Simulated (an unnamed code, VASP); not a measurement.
## Hf: VASP beside the unnamed code

Wanted: the spread between two codes on one cell, functional and k mesh. The cell is taken from a series of runs on this material, whose earlier steps may have relaxed, scaled, displaced or heated it; both programs get it as it stands.

Method: plane waves, with VASP 6.6.1 beside it; PBEsol, in the unnamed code.

## 1. Starting point

Symmetry: Cmcm, No. 63, orthorhombic system. The conventional cell has a = 3.489 Å, b = 4.934 Å, c = 4.934 Å, α = 90.00°, β = 90.00°, γ = 90.00°. Hf has 10 Hf at 2.92 to 3.15 Å nearest.

## 2. The unnamed code: single point, PBEsol, pair 1

The unnamed code runs on its PAW soft_1 files.

A single point takes one fixed geometry, so differences don't come from the geometry; what else differs is listed under the comparison.

The input, input.yaml:

```yaml
crystal:
  lattice:
    - [-1.7446091036, 1.7446091036, 1.7446091036]
    - [1.7446091036, -1.7446091036, 1.7446091036]
    - [3.4892182072, 3.4892182072, 0.0]
  atoms:
    - { symbol: Hf, position: [-0.0911946553, 0.0911946553, 0.0] }
    - { symbol: Hf, position: [0.5911946553, 0.4088053447, 0.5] }
kpoints:
  mp_grid: { grid: [14, 14, 8] }
hamiltonian:
  xc: pbesol
  pseudopotentials: { kind: paw, paw: { folder: soft_1 }, xc_functional: pbe }
scf:
  occupations: { method: methfessel_paxton, width: 0.2 }
output:
  forces: true
  stress: true
  eigenvalues: true
```

Started as:

```
dft run input.yaml --threads 4 --pin off --max-ram 10240MiB --backend cpu --events-out ev --progress --plain --runs-dir out
```

Numbers of over 12 decimals in the logs are rounded to 6 here.

The program printed:

```text
Engine: dft, aarch64-unknown-linux-gnu
Pseudopotentials: kind: paw
Pseudopotential: Hf, paw, valence charge 26, recommended cutoff 420 eV (normal), soft_1/Hf.paw
Functional definition: PBEsol
  exchange = pbesol_x
  correlation = pbesol_c
Crystal: 2 atoms, lattice volume = 42.480 Å³
Basis set: ecut = 420 eV, 801 PW (Γ), exchange–correlation on 48×48×72 points (8 copies of the dense FFT grid, shifted against one another)
Bands: 32, of which v1, the nominal top of the filled ones, is band 26 counted from 1 (25 counted from 0)
Symmetry: 8 space group operations
Space group: Cmcm (ITA 63), of the structure as read, at distance tolerance 3.5e-5 Å
k-points: 285 of 1568
Non-local potential: Hf, projectors of the file, l = 0: 3, l = 1: 2, l = 2: 2, l = 3: 3
PAW form: soft (Blöchl's): semilocal exchange-correlation on the pseudo side does not see the compensation charge
PAW frozen core: Hf, regenerated for the run's functional, and the local potential with it (the file was generated under x = pbe(κ = 0.804, μ = 0.219515), c = pbe(β = 0.066725))
PAW one-centre angular grid: Hf, 590 points (default); XC on 64 Gauss nodes
Initial density: superposition of atomic densities (chi_scale 0.1, normalization cell)
Initial wavefunctions: pseudopotential atomic-orbital guess
Functional: x = pbesol(κ = 0.804, μ = 0.123457), c = pbesol(β = 0.046)
SCF iter   1: F=—  HF=-31197.510410 eV  |F-HF|=—  |Δ(HF+E_count)|=         —  Δρ=3.37e-2  dr2=5.59e-1  ethr=3.10e-3  ⟨swp⟩=5.4  Hψ=32104  notcnv=0
preconditioner: auto → Kerker (q_TF=auto, 2.822 Å⁻¹)  [metal: Δε(μ)=0.007 eV  Ē_g=16.877 eV  σ=0.200 eV  W_gap=0.03  n_scr=18 (ndim 8)  ℏωp=39.5 eV  f_vac=0.000  D(μ)=1.53/eV (n_scr^D=18)]
SCF iter   2: F=—  HF=-31197.381198 eV  |F-HF|=—  |Δ(HF+E_count)|=   1.29e-1  S|Δr|=    0.00e0  Δρ=2.03e-2  dr2=2.04e-1  ethr=1.08e-3  ⟨swp⟩=3.0  Hψ=18184  notcnv=0  defer=138
SCF iter   3: F=—  HF=-31197.334794 eV  |F-HF|=—  |Δ(HF+E_count)|=   4.64e-2  S|Δr|=    0.00e0  Δρ=9.27e-3  dr2=4.30e-2  ethr=3.93e-4  ⟨swp⟩=2.0  Hψ=14022  notcnv=0  defer=138
SCF iter   4: F=—  HF=-31197.299248 eV  |F-HF|=—  |Δ(HF+E_count)|=   3.55e-2  S|Δr|=    0.00e0  Δρ=3.16e-3  dr2=2.07e-3  ethr=8.26e-5  ⟨swp⟩=2.0  Hψ=16382  notcnv=0  defer=138
SCF iter   5: F=—  HF=-31197.300251 eV  |F-HF|=—  |Δ(HF+E_count)|=   1.00e-3  S|Δr|=    0.00e0  Δρ=6.23e-4  dr2=1.39e-4  ethr=3.99e-6  ⟨swp⟩=2.2  Hψ=12484  notcnv=0  defer=138
SCF iter   6: F=—  HF=-31197.300417 eV  |F-HF|=—  |Δ(HF+E_count)|=   1.66e-4  S|Δr|=    0.00e0  Δρ=1.39e-4  dr2=6.34e-6  ethr=2.67e-7  ⟨swp⟩=2.6  Hψ=16947  notcnv=0  defer=138
SCF iter   7: F=—  HF=-31197.300407 eV  |F-HF|=—  |Δ(HF+E_count)|=   9.72e-6  S|Δr|=    0.00e0  Δρ=3.49e-5  dr2=4.64e-7  ethr=1.22e-8  ⟨swp⟩=3.0  Hψ=17407  notcnv=0  defer=175
SCF iter   8: F=-31197.300407 eV  HF=-31197.300407 eV  |F-HF|=5.79e-9  |Δ(HF+E_count)|=   2.12e-8  S|Δr|=    0.00e0  Δρ=8.18e-6  dr2=2.12e-8  ethr=1.92e-10  ⟨swp⟩=13.0  Hψ=60183  notcnv=0
SCF 1 converged in 8 iterations: F = -31197.300407 eV  dr2 = 2.12e-8
  greatest PAW one-centre occupation: 0.998 electrons in one spin orbital (limit 2), on the Hf atom at site 1 (counted from 0), in its partial waves of l = 0
SCF converged after 8 iterations
Stability not checked: this state was not tested for a lower state beside it, because cold or Methfessel-Paxton smearing, or corrected tetrahedra, fill the levels in a way that the test cannot read (fill_not_monotonic; see scf.lower_state_search)
Free energy (F): -31197.300407 eV
Harris-Foulkes:  -31197.300407 eV  (|F-HF|=5.79e-9)
Internal energy: -31197.303543 eV  (E = F + TS)
E sigma→0 (E₀):  -31197.301191 eV
Entropy (-TS):   0.003136 eV (1.568 meV/atom)
Fermi energy:    18.858171 eV
--- Per-component energies (eV) ---
  E_band       = 34.956653
  E_kinetic    = 824.537795
  E_local      = -12414.644080  (includes V_loc(G=0)·N_el)
  E_nonlocal   = 128.127156
  E_hartree    = 6065.025804
  E_xc         = -531.011277
  E_vxc        = -511.519138  (∫ρ·V_xc dr)
  E_paw        = -15150.590969  (= ΣΔE_a)
  E_vpaw       = -121.588591  (= ΣTr[D̂ρ^β])
  E_aug_tail   = 0.000193  (compensation charges beyond the density's cutoff)
  E_ewald      = -10121.250277
  E_core_change = 2.502112  (= ΣΔE_core)
  E_smearing   = 0.003136  (= −TS)
  E_closure    = 0.000000  (closes the sum)
  Σ components = -31197.300407   (vs F -31197.300407, Δ=0.00e0)
--- Forces (eV/Å), atoms counted from 1 ---
  atom   1  Hf    -0.58603733     0.58603733     0.00000000
  atom   2  Hf     0.58603733    -0.58603733     0.00000000
  max |Σ_I F_I| component: 0.00e0 eV/Å
--- Stress (GPa, compression-positive) ---
        5.117847      -5.285652       0.000000
       -5.285652       5.117847       0.000000
       -0.000000       0.000000      -3.926161
  P = ⅓ Tr σ = 2.1032 GPa (21.032 kbar)
--- Band table (eV; the first three rows and the last of 285) ---
  k-point 0: bands = [... 22 lower, 11.5235, 15.2306, 18.5585, 19.4178, 20.0395, 20.4635, 21.6401, 21.8926, ... 2 higher]
  k-point 1: bands = [... 22 lower, 11.6801, 15.1681, 18.5136, 19.3019, 19.8023, 20.3059, 21.7118, 21.8476, ... 2 higher]
  k-point 2: bands = [... 22 lower, 12.1312, 14.9229, 18.4373, 19.0307, 19.3211, 19.9113, 21.5889, 22.3897, ... 2 higher]
  k-point 284: bands = [... 22 lower, 15.6407, 15.6407, 18.0582, 18.0582, 20.4601, 20.4601, 21.4606, 21.4606, ... 2 higher]
```

Elapsed: 4.3 s, on 4 threads of Arm Neoverse V2, shared host; peak memory 0.54 GiB.

The run ends at a pressure of 2.10 GPa, with forces up to 0.83 eV/Å.

## 3. VASP: single point, PBEsol, pair 1

The same cell, functional, mesh and smearing now go to VASP, with its own data sets.

Lines of VASP's logs that name or quote its potential files are left out.

The input, INCAR:

```
SYSTEM = Hf
PREC = Accurate
ENCUT = 500
EDIFF = 1E-06
NELM = 120
ISMEAR = 1
SIGMA = 0.2
LREAL = .FALSE.
ALGO = Normal
GGA = PS
NBANDS = 16
LASPH = .TRUE.
LORBIT = 11
LWAVE = .FALSE.
LCHARG = .FALSE.
ISIF = 2
GGA_COMPAT = .FALSE.
KPAR = 2
```

The input, POSCAR:

```
Hf
1.0
   -1.7446091036      1.7446091036      1.7446091036
    1.7446091036     -1.7446091036      1.7446091036
    3.4892182072      3.4892182072      0.0000000000
Hf
2
Direct
    0.9088053447      0.0911946553      0.0000000000
    0.5911946553      0.4088053447      0.5000000000
```

The input, KPOINTS:

```
Automatic mesh
0
Gamma
14 14 8
0 0 0
```

PAW data sets: Hf_pv (PBE family, release 64).

Started as:

```
mpirun -np 2 vasp_std
```

The program printed:

```text
[banner, memory and clock lines left out]
running    2 mpi-ranks, on    1 nodes
 distrk:  each k-point on    1 cores,    2 groups
 distr:  one band on    1 cores,    1 groups

 POSCAR found type information on POSCAR Hf
 POSCAR found :  1 types and       2 ions
|                                                                             |
|               ----> ADVICE to this user running VASP <----                  |
|                                                                             |
|     You enforced a specific xc type in the INCAR file but a different       |
|     [... a line on the potential file left out ...]
|     I HOPE YOU KNOW WHAT YOU ARE DOING!                                     |
|                                                                             |

 LDA part: xc-table for (Slater+PW92), standard interpolation
 POSCAR, INCAR and KPOINTS ok, starting setup
 FFT: planning ... GRIDC
 FFT: planning ... GRID_SOFT
 FFT: planning ... GRID
 WAVECAR not read
 entering main loop
       N       E                     dE             d eps       ncg     rms          rms(c)
DAV:   1     0.453835553096E+02    0.45384E+02   -0.10858E+04  9136   0.116E+03
DAV:   2    -0.198725347146E+02   -0.65256E+02   -0.63956E+02 12136   0.250E+02
DAV:   3    -0.213562290275E+02   -0.14837E+01   -0.14743E+01 12240   0.260E+01
DAV:   4    -0.213670687677E+02   -0.10840E-01   -0.10837E-01 11248   0.273E+00
DAV:   5    -0.213672035040E+02   -0.13474E-03   -0.13473E-03 12176   0.251E-01    0.632E+01
DAV:   6    -0.208766057827E+02    0.49060E+00   -0.45360E-01 10128   0.446E+00    0.373E+01
DAV:   7    -0.207093020999E+02    0.16730E+00   -0.71375E-01 10736   0.543E+00    0.183E+00
DAV:   8    -0.207001853618E+02    0.91167E-02   -0.47719E-02 10568   0.149E+00    0.200E-01
DAV:   9    -0.207002799547E+02   -0.94593E-04   -0.99224E-04 12528   0.229E-01    0.185E-01
DAV:  10    -0.207002757279E+02    0.42268E-05   -0.54909E-05 10528   0.538E-02    0.206E-01
DAV:  11    -0.207002754342E+02    0.29370E-06   -0.97648E-06 10936   0.219E-02
   1 F= -.20700275E+02 E0= -.20701282E+02  d E =0.301911E-02
```

From OUTCAR (step 3):

```text
ion  position               nearest neighbor table
   1  0.909  0.091  0.000-   2 2.92   2 2.92   2 3.15   2 3.15   2 3.15   2 3.15
   2  0.591  0.409  0.500-   1 2.92   1 2.92   1 3.15   1 3.15   1 3.15   1 3.15

  LATTYP: Found a base centered orthorhombic cell.
 ALAT       =     3.4892182072
 B/A-ratio  =     1.4142135624
 C/A-ratio  =     1.4142135624

 Subroutine GETGRP returns: Found  8 space group operations
 (whereof  4 operations were pure point group operations)

The static configuration has the point symmetry C_2v.
 The point group associated with its full space group is D_2h.

 Found    285 irreducible k-points:

   k-points           NKPTS =    285   k-points in BZ     NKDIM =    285   number of bands    NBANDS=     16

   dimension x,y,z NGX =    24 NGY =   24 NGZ =   36
   dimension x,y,z NGXF=    48 NGYF=   48 NGZF=   72

   ENCUT  =  500.0 eV  36.75 Ry    6.06 a.u.   5.51  5.51  9.00*2*pi/ulx,y,z

   NELECT =      20.0000    total number of electrons

 k-points in reciprocal lattice and weights: Automatic mesh
   0.00000000  0.00000000  0.00000000       0.001
   0.07142857  0.00000000  0.00000000       0.003
   0.14285714  0.00000000  0.00000000       0.003
   0.21428571  0.00000000  0.00000000       0.003
   0.28571429  0.00000000  0.00000000       0.003
   0.35714286  0.00000000  0.00000000       0.003
   0.42857143  0.00000000  0.00000000       0.003
   0.50000000  0.00000000  0.00000000       0.001
   0.07142857  0.07142857  0.00000000       0.001
[...]
-0.42857143  0.42857143  0.50000000       0.001
   0.50000000  0.50000000  0.50000000       0.001

 average (electrostatic) potential at core
       1 -36.6130       2 -36.6130

 E-fermi :   4.9194

 k-point     1 :       0.0000    0.0000    0.0000
  band No.  band energies     occupation
    ...
      5     -24.8023      2.00000
      6     -24.7403      2.00000
      7      -2.4196      2.00000
      8       1.2944      2.00000
      9       4.6276      2.05885
     10       5.4880     -0.00044
     11       6.1017     -0.00000
     12       6.5316     -0.00000
     13       7.7057     -0.00000
     14       7.9651     -0.00000
    ...

 k-point     2 :       0.0714    0.0000    0.0000
  band No.  band energies     occupation
    ...
      5     -24.8083      2.00000
      6     -24.7580      2.00000
      7      -2.2700      2.00000
      8       1.4387      2.00000
      9       4.6052      2.04882
     10       5.5161     -0.00021
     11       5.8331     -0.00000
     12       6.6201     -0.00000
     13       7.5132     -0.00000
     14       7.8170     -0.00000
    ...

 k-point     3 :       0.1429    0.0000    0.0000
  band No.  band energies     occupation
    ...
      5     -24.8263      2.00000
      6     -24.7834      2.00000
      7      -1.8394      2.00000
      8       1.8286      2.00000
      9       4.5199      2.01611
     10       5.1580     -0.07059
     11       5.5612     -0.00006
     12       6.9236     -0.00000
     13       7.1378     -0.00000
     14       7.5956     -0.00000
    ...

  Total        1.2811477      1.2811477     -1.1271480     -1.4184779      0.0000000      0.0000000
  in kB       48.3198309     48.3198309    -42.5115700    -53.4993807      0.0000000      0.0000000
  external PRESSURE =      18.0426973 kB  Pullay stress =       0.0000000 kB

  energy-cutoff  :      500.00
  volume of cell :       42.48
      direct lattice vectors                 reciprocal lattice vectors
    -1.744609104  1.744609104  1.744609104    -0.143298576  0.143298576  0.286597152
     1.744609104 -1.744609104  1.744609104     0.143298576 -0.143298576  0.286597152
     3.489218207  3.489218207  0.000000000     0.143298576  0.143298576  0.000000000

 POSITION                                       TOTAL-FORCE (eV/Angst)
 -----------------------------------------------------------------------------------
     -1.42641      1.42641      1.74461        -0.583529      0.583529      0.000000
      1.42641      2.06281      1.74461         0.583529     -0.583529      0.000000
 -----------------------------------------------------------------------------------
    total drift:                               -0.000000      0.000000     -0.000000

  FREE ENERGIE OF THE ION-ELECTRON SYSTEM (eV)
  ---------------------------------------------------
  free  energy   TOTEN  =       -20.7002754342 eV

  energy  without entropy=      -20.7032945464  energy(sigma->0) =      -20.70128180

 total charge
# of ion       s       p       d       tot
------------------------------------------
    1        0.413   6.373   1.679   8.464
    2        0.413   6.373   1.679   8.464
--------------------------------------------------
tot          0.826  12.745   3.358  16.929

[... 3 further parts left out ...]
```

The run ends at a pressure of 1.80 GPa, with forces up to 0.83 eV/Å.

## 4. Side by side

Known differences besides the potentials themselves: the data sets hold 52 valence electrons in the unnamed code (on its PAW soft_1 files) and 20 in VASP; the cutoff is 420 eV in the unnamed code and 500 eV in VASP; the unnamed code makes its cores anew for this functional, VASP keeps those of its PBE data sets. Total energies have different zeros and are not compared.

Both answers:

```csv
quantity,unnamed code,VASP,difference
pressure (GPa),2.10,1.80,+0.30
```

Forces (eV/Å; atoms numbered as in POSCAR):

```csv
atom,"unnamed code x, y, z","VASP x, y, z"
Hf1,"-0.586, 0.586, 0.000","-0.584, 0.584, 0.000"
Hf2,"0.586, -0.586, 0.000","0.584, -0.584, 0.000"
```

The forces differ by 2.1 meV/Å r.m.s., which is 0.4 % of the r.m.s. force of 0.476 eV/Å (both taken over all components).

## 5. The unnamed code: single point, PBEsol, pair 2

With cell and atoms fixed, the geometry can't cause a difference; cores, projectors, grids and the points listed under the comparison can.

The cell is taken from a series of runs on this material, whose earlier steps may have relaxed, scaled, displaced or heated it; both programs get it as it stands.

input.yaml, the sections that differ from step 2:

```yaml
crystal:
  lattice:
    - [-1.7446091036, 1.7446091036, 1.7446091036]
    - [1.7446091036, -1.7446091036, 1.7446091036]
    - [3.4892182072, 3.4892182072, 0.0]
  atoms:
    - { symbol: Hf, position: [-0.1215928737, 0.1215928737, 0.0] }
    - { symbol: Hf, position: [0.6215928737, 0.3784071263, 0.5] }
# kpoints, hamiltonian, scf, output: as in step 2
```

Started as:

```
dft run input.yaml --threads 4 --pin off --max-ram 10240MiB --backend cpu --events-out ev --progress --plain --runs-dir out
```

The program printed:

```text
[...]
Crystal: 2 atoms, lattice volume = 42.480 Å³
Basis set: ecut = 420 eV, 801 PW (Γ), exchange–correlation on 48×48×72 points (8 copies of the dense FFT grid, shifted against one another)
Bands: 32, of which v1, the nominal top of the filled ones, is band 26 counted from 1 (25 counted from 0)
Symmetry: 8 space group operations
[...]
k-points: 285 of 1568
[...]
k-point 0: bands = [... 22 lower, 11.5526, 15.3624, 18.8719, 18.9946, 19.7516, 20.0360, 21.9644, 22.2238, ... 2 higher]
  k-point 1: bands = [... 22 lower, 11.7107, 15.2655, 18.7891, 18.8948, 19.6195, 19.8707, 21.8516, 22.4205, ... 2 higher]
  k-point 2: bands = [... 22 lower, 12.1640, 14.9552, 18.6125, 18.6828, 19.3116, 19.4284, 21.8227, 22.9094, ... 2 higher]
  k-point 284: bands = [... 22 lower, 15.4391, 15.4391, 18.0109, 18.0109, 20.4422, 20.4422, 21.7216, 21.7216, ... 2 higher]
[key lines of the parts left out:]
SCF converged after 8 iterations
Free energy (F): -31196.952377 eV
Fermi energy:    18.902867 eV
P = ⅓ Tr σ = 2.4584 GPa (24.584 kbar)
```

Run time: 4.3 s. Hardware: 4 threads of Arm Neoverse V2, shared host; peak memory 0.54 GiB.

The run ends at a pressure of 2.46 GPa, with forces up to 1.4 eV/Å.

## 6. VASP: single point, PBEsol, pair 2

The same cell, functional, mesh and smearing now go to VASP, with its own data sets.

INCAR is that of step 3.

The input, POSCAR:

```
Hf
1.0
   -1.7446091036      1.7446091036      1.7446091036
    1.7446091036     -1.7446091036      1.7446091036
    3.4892182072      3.4892182072      0.0000000000
Hf
2
Direct
    0.8784071263      0.1215928737      0.0000000000
    0.6215928737      0.3784071263      0.5000000000
```

KPOINTS is that of step 3.

Started as:

```
mpirun -np 2 vasp_std
```

The program printed:

```text
[banner, memory and clock lines left out]
running    2 mpi-ranks, on    1 nodes
[...]
[... a notice as in an earlier step ...]

 LDA part: xc-table for (Slater+PW92), standard interpolation
 POSCAR, INCAR and KPOINTS ok, starting setup
[...]
entering main loop
       N       E                     dE             d eps       ncg     rms          rms(c)
DAV:   1     0.455662222487E+02    0.45566E+02   -0.10846E+04  9136   0.115E+03
DAV:   2    -0.195141871971E+02   -0.65080E+02   -0.63750E+02 12072   0.250E+02
DAV:   3    -0.209779389118E+02   -0.14638E+01   -0.14560E+01 12112   0.259E+01
DAV:   4    -0.209888565123E+02   -0.10918E-01   -0.10916E-01 11416   0.275E+00
[...]
DAV:  10    -0.203532929252E+02    0.70472E-05   -0.64763E-05 10984   0.538E-02    0.166E-01
DAV:  11    -0.203532936313E+02   -0.70606E-06   -0.10495E-05 10992   0.211E-02    0.159E-02
DAV:  12    -0.203532934079E+02    0.22343E-06   -0.31434E-07  7640   0.390E-03
   1 F= -.20353293E+02 E0= -.20353707E+02  d E =0.123987E-02
```

OUTCAR, selected parts (step 6):

```text
  Total        1.8862521      1.8862521     -2.0668813     -0.9108780      0.0000000      0.0000000
  in kB       71.1419761     71.1419761    -77.9545957    -34.3547178      0.0000000      0.0000000
  external PRESSURE =      21.4431188 kB  Pullay stress =       0.0000000 kB

 POSITION                                       TOTAL-FORCE (eV/Angst)
 -----------------------------------------------------------------------------------
     -1.32035      1.32035      1.74461        -0.967846      0.967846      0.000000
      1.32035      2.16887      1.74461         0.967846     -0.967846      0.000000
 -----------------------------------------------------------------------------------
    total drift:                                0.000000     -0.000000      0.000000

  FREE ENERGIE OF THE ION-ELECTRON SYSTEM (eV)
  ---------------------------------------------------
  free  energy   TOTEN  =       -20.3532934079 eV

  energy  without entropy=      -20.3545332804  energy(sigma->0) =      -20.35370670

[... 2 parts as in an earlier step ...]

[... 1 further part left out ...]
[key lines of the parts left out:]
E-fermi :   4.9643
```

The run ends at a pressure of 2.14 GPa, with forces up to 1.4 eV/Å.

## 7. Differences

What differs besides the data sets and the points named for the pairs above, as far as they apply: the data sets hold 52 valence electrons in the unnamed code (on its PAW soft_1 files) and 20 in VASP. Total energies have different zeros and are not compared.

The two programs side by side:

```csv
quantity,unnamed code,VASP,difference
pressure (GPa),2.46,2.14,+0.31
```

Forces (eV/Å; atoms numbered as in POSCAR):

```csv
atom,"unnamed code x, y, z","VASP x, y, z"
Hf1,"-0.972, 0.972, 0.000","-0.968, 0.968, 0.000"
Hf2,"0.972, -0.972, 0.000","0.968, -0.968, 0.000"
```

The forces differ by 3.2 meV/Å r.m.s., which is 0.4 % of the r.m.s. force of 0.790 eV/Å (both taken over all components).

(Part 1 of 2 ends here.)

[Lines on the potential files, build, host, timing and source positions are cut from VASP's logs without a mark.]

[Logs are printed without paths, hosts, clocks, repeated set-up lines and the standing remarks that a program may print on its own settings, such as how far it seeks lower states.]

[Hosts, paths, dates, database ids (printed as entryN), source tags and the programs' standing remarks are cut or masked in the printed files.]

[VASP runs that did not converge can be left out without a line of their own.]
